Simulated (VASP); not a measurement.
# Cs2AgSbBr6 (Fm-3m) in VASP: a series of runs

The runs below take Cs2AgSbBr6 through single point, with r2SCAN.

Program: VASP 6.6.1. These are calculated values, not measurements. Logs are shortened: lines on timing, memory, paths and dates and some standing lists are left out, and cuts for length are marked.

## (1) The cell of the first run

The structure is cubic, space group Fm-3m (No. 225). Conventional cell: a = 11.242 Å, b = 11.242 Å, c = 11.242 Å, α = 90.00°, β = 90.00°, γ = 90.00°. Within 5.2 Å of Cs (site symmetry -43m) lie 12 Br at 3.97 Å and 4 Ag at 4.87 Å and 4 Sb at 4.87 Å. Ag (site symmetry m-3m) has 6 Br at 2.82 Å within 3.7 Å. Sb (site symmetry m-3m) has 6 Br at 2.80 Å within 3.7 Å. Within 3.7 Å of Br (site symmetry 4mm) lie 1 Sb at 2.80 Å and 1 Ag at 2.82 Å.

## (2) Single point, r2SCAN

POSCAR reads:

```
Cs2AgSbBr6
1.0
    0.0000000000      5.6210232418      5.6210232418
    5.6210232418      0.0000000000      5.6210232418
    5.6210232418      5.6210232418      0.0000000000
Cs Ag Sb Br
2 1 1 6
Direct
    0.7500000000      0.7500000000      0.7500000000
    0.2500000000      0.2500000000      0.2500000000
    0.5000000000      0.5000000000      0.5000000000
    0.0000000000      0.0000000000      0.0000000000
    0.7505453700      0.2494546300      0.2494546300
    0.2494546300      0.2494546300      0.7505453700
    0.2494546300      0.7505453700      0.7505453700
    0.2494546300      0.7505453700      0.2494546300
    0.7505453700      0.2494546300      0.7505453700
    0.7505453700      0.7505453700      0.2494546300
```

INCAR.step1 reads:

```
ALGO = Normal
EDIFF = 1E-4
ENCUT = 520
GGA = PE
ISMEAR = 0
LASPH = True
LCHARG = False
LREAL = False
LWAVE = True
NBANDS = 49
NELM = 80
PREC = Accurate
SIGMA = 0.02
```

INCAR.step2 reads:

```
ALGO = Normal
EDIFF = 1E-6
ENCUT = 520
ISIF = 2
ISMEAR = 0
ISTART = 1
LASPH = True
LCHARG = False
LMIXTAU = True
LREAL = False
LWAVE = False
METAGGA = R2SCAN
NBANDS = 49
NELM = 80
PREC = Accurate
SIGMA = 0.02
```

KPOINTS reads:

```
k-points
0
Gamma
  4 4 4
```

Potentials or basis: VASP PAW PBE potentials, release 64 (Cs_sv, Ag, Sb, Br).

Command:

```bash
$ cat potpaw_PBE.64/Cs_sv/POTCAR potpaw_PBE.64/Ag/POTCAR potpaw_PBE.64/Sb/POTCAR potpaw_PBE.64/Br/POTCAR > POTCAR
$ cp INCAR.step1 INCAR
$ mpirun -np 1 vasp_std > vasp.out
$ cp INCAR.step2 INCAR
$ mpirun -np 1 vasp_std > vasp.out
```

OUTCAR:

```text
EDIFF = 1E-6
   ENCUT = 520
   ISIF = 2
   ISMEAR = 0
   ISTART = 1
   LASPH = True
   LREAL = False
   METAGGA = R2SCAN
   NELM = 80
   PREC = Accurate

 ion  position               nearest neighbor table
   1  0.750  0.750  0.750-
   2  0.250  0.250  0.250-
   3  0.500  0.500  0.500-   5 2.82   6 2.82   7 2.82   8 2.82   9 2.82  10 2.82
   4  0.000  0.000  0.000-   5 2.80   6 2.80   7 2.80   8 2.80   9 2.80  10 2.80
   5  0.751  0.249  0.249-   4 2.80   3 2.82
   6  0.249  0.249  0.751-   4 2.80   3 2.82
   7  0.249  0.751  0.751-   4 2.80   3 2.82
   8  0.249  0.751  0.249-   4 2.80   3 2.82
   9  0.751  0.249  0.751-   4 2.80   3 2.82
  10  0.751  0.751  0.249-   4 2.80   3 2.82

  LATTYP: Found a face centered cubic cell.
 ALAT       =    11.2420464836

  Lattice vectors:

 A1 = (   0.0000000000,   5.6210232418,   5.6210232418)
 A2 = (   5.6210232418,   0.0000000000,   5.6210232418)
 A3 = (   5.6210232418,   5.6210232418,   0.0000000000)

Analysis of symmetry for initial positions (statically):
=====================================================================
 Subroutine PRICEL returns:
 Original cell was already a primitive cell.

 Routine SETGRP: Setting up the symmetry group for a
 face centered cubic supercell.

 Subroutine GETGRP returns: Found 48 space group operations
 (whereof 48 operations were pure point group operations)
 out of a pool of 48 trial point group operations.

The static configuration has the point symmetry O_h .

Analysis of symmetry for dynamics (positions and initial velocities):
=====================================================================
 Subroutine PRICEL returns:
 Original cell was already a primitive cell.

 Routine SETGRP: Setting up the symmetry group for a
 face centered cubic supercell.

 Subroutine GETGRP returns: Found 48 space group operations
 (whereof 48 operations were pure point group operations)
 out of a pool of 48 trial point group operations.

The dynamic configuration has the point symmetry O_h .

 Subroutine INISYM returns: Found 48 space group operations
 (whereof 48 operations are pure point group operations),
 and found     1 'primitive' translations

----------------------------------------------------------------------------------------
[... 97 lines left out ...]
   NFREE  =      0    steps in history (QN), initial steepest desc. (CG)
   ISIF   =      2    stress and relaxation
   ISYM   =      2    0-nonsym 1-usesym 2-fastsym
   POTIM  = 0.5000    time-step for ionic-motion
   TEBEG  =    0.0;   TEEND  =   0.0 temperature during run
   PSTRESS=    0.0 pullay stress
   NELECT =      76.0000    total number of electrons
   NUPDOWN=      -1.0000    fix difference up-down
   EMIN   =  10.00;   EMAX   =-10.00  energy-range for DOS
   EFERMI =   0.00;   METHOD = LEGACY
   ISMEAR =     0;   SIGMA  =   0.02  broadening in eV -4-tet -1-fermi 0-gaus
   EFERMI_NEDOS =   21; number of points for ismear=-14 and -15
   IALGO  =     38    algorithm
   IMIX   =      4    mixing-type and parameters
     AMIX     =   0.40;   BMIX     =  1.00
     AMIX_MAG =   1.60;   BMIX_MAG =  1.00
  volume/ion in A,a.u.               =      35.52       239.70
  Fermi-wavevector in a.u.,A,eV,Ry     =   0.979161  1.850345 13.044663  0.958756
  Thomas-Fermi vector in A             =   2.109992
   LORBIT       =      0    0 simple, 1 ext, 2 COOP (PROOUT), +10 PAW based schemes
   METAGGA = R2SCAN    functional components
   LHFCALC =     F    Hartree Fock is set to
   AEXX    =    0.0000 exact exchange contribution
   IVDW    =     0    specifies the selected vdW correction
   LEPSILON=     F    determine dielectric tensor
   LRPA    =     F    only Hartree local field effects (RPA)
 non-spin polarized calculation
 Gauss-broadening in eV      SIGMA  =   0.02
  energy-cutoff  :      520.00
  volume of cell :      355.20
 maximum number of plane-waves:      9588
   NGX = 29   NGY = 29   NGZ = 29

 number of electron      76.0000009 magnetization

 Free energy of the ion-electron system (eV)
  ---------------------------------------------------
  ext. energy  EPLUGINS =         0.00000000
  ---------------------------------------------------
  free energy    TOTEN  =      -189.12859639 eV

  energy without entropy =     -189.12859639  energy(sigma->0) =     -189.12859639

 E-fermi :   1.4613     XC(G=0):  -8.5037

 val. band max:        1.2971326678   @ k =   0.5000   0.5000   0.0000
 cond. band min:       2.4070760788   @ k =   0.5000   0.0000   0.0000
 fundamental gap:      1.1099434110
 Fermi energy:         1.4613227441

 k-point     1 :       0.0000    0.0000    0.0000
  band No.  band energies     occupation
      1     -20.3436      2.00000
      2     -20.3367      2.00000
      3     -14.2642      2.00000
      4     -13.7307      2.00000
      5     -13.7307      2.00000
      6     -13.7307      2.00000
[... 405 lines left out ...]
     48       7.6223      0.00000
     49       7.9314      0.00000

------------------------ aborting loop because EDIFF is reached ----------------------------------------

  FORCE on cell =-STRESS in cart. coord.  units (eV):
  Direction    XX          YY          ZZ          XY          YZ          ZX
  --------------------------------------------------------------------------------------
  -------------------------------------------------------------------------------------
  Total       -0.1122474     -0.1122474     -0.1122474      0.0000000      0.0000000     -0.0000000
  in kB       -0.5063034     -0.5063034     -0.5063034      0.0000000      0.0000000     -0.0000000
  external PRESSURE =      -0.5063034 kB  Pullay stress =       0.0000000 kB

 VOLUME and BASIS-vectors are now :
 -----------------------------------------------------------------------------
  energy-cutoff  :      520.00
  volume of cell :      355.20
      direct lattice vectors                 reciprocal lattice vectors
     0.000000000  5.621023242  5.621023242    -0.088951776  0.088951776  0.088951776
     5.621023242  0.000000000  5.621023242     0.088951776 -0.088951776  0.088951776
     5.621023242  5.621023242  0.000000000     0.088951776  0.088951776 -0.088951776

 POSITION                                       TOTAL-FORCE (eV/Angst)
 -----------------------------------------------------------------------------------
      8.43153      8.43153      8.43153         0.000000      0.000000     -0.000000
      2.81051      2.81051      2.81051        -0.000000      0.000000     -0.000000
      5.62102      5.62102      5.62102         0.000000      0.000000     -0.000000
      0.00000      0.00000      0.00000         0.000000      0.000000     -0.000000
      2.80438      5.62102      5.62102        -0.008696      0.000000     -0.000000
      5.62102      5.62102      2.80438         0.000000      0.000000     -0.008696
      8.43767      5.62102      5.62102         0.008696      0.000000     -0.000000
      5.62102      2.80438      5.62102         0.000000     -0.008696     -0.000000
      5.62102      8.43767      5.62102         0.000000      0.008696     -0.000000
      5.62102      5.62102      8.43767         0.000000      0.000000      0.008696
 -----------------------------------------------------------------------------------
    total drift:                                0.000000      0.000000      0.000000

  FREE ENERGIE OF THE ION-ELECTRON SYSTEM (eV)
  ---------------------------------------------------
  free  energy   TOTEN  =      -189.1285963863 eV

  energy  without entropy=     -189.1285963863  energy(sigma->0) =     -189.12859639
```

OSZICAR.step1:

```text
N       E                     dE             d eps       ncg     rms          rms(c)
DAV:   1     0.539438783666E+03    0.53944E+03   -0.30746E+04   784   0.129E+03
DAV:   2     0.223675024839E+02   -0.51707E+03   -0.50227E+03  1041   0.234E+02
DAV:   3    -0.296963722592E+02   -0.52064E+02   -0.51811E+02   928   0.836E+01
DAV:   4    -0.305856864960E+02   -0.88931E+00   -0.88782E+00   928   0.123E+01
DAV:   5    -0.306009211891E+02   -0.15235E-01   -0.15226E-01   968   0.155E+00    0.847E+00
DAV:   6    -0.294034730418E+02    0.11974E+01   -0.21110E+00   895   0.816E+00    0.561E+00
DAV:   7    -0.293497701711E+02    0.53703E-01   -0.11322E+00   944   0.378E+00    0.241E+00
DAV:   8    -0.293535899027E+02   -0.38197E-02   -0.81415E-02   917   0.114E+00    0.776E-01
DAV:   9    -0.293563242813E+02   -0.27344E-02   -0.85928E-03   927   0.491E-01    0.184E-01
DAV:  10    -0.293572321041E+02   -0.90782E-03   -0.13378E-03   950   0.154E-01    0.867E-02
DAV:  11    -0.293574898664E+02   -0.25776E-03   -0.24528E-04   742   0.747E-02    0.144E-02
DAV:  12    -0.293575161252E+02   -0.26259E-04   -0.34657E-05   599   0.293E-02
   1 F= -.29357516E+02 E0= -.29357516E+02  d E =-.324604E-30
```

It took 5.6 min on 1 thread of Intel Xeon 6975P-C (Granite Rapids), shared host; peak memory 0.61 GiB.

Results:

| Quantity | Value |
| --- | --- |
| Free energy | -189.1286 eV |
| Pressure | -0.1 GPa |
| Largest force | 0.009 eV/Å |
| Band gap on the k mesh | 1.11 eV (least direct gap 2.30 eV) |

Forces on the atoms (eV/Å):
```
Cs   0.000  0.000  0.000
Cs   0.000  0.000  0.000
Ag   0.000  0.000  0.000
Sb   0.000  0.000  0.000
Br  -0.009  0.000  0.000
Br   0.000  0.000 -0.009
Br   0.009  0.000  0.000
Br   0.000 -0.009  0.000
Br   0.000  0.009  0.000
Br   0.000  0.000  0.009
```

Caveat: the PAW data sets were made with another functional, which shifts forces and pressure a little; spin-orbit coupling is left out, which moves the levels of the heavy elements. A k mesh can miss the band edges.

[end of part 1 of 2]
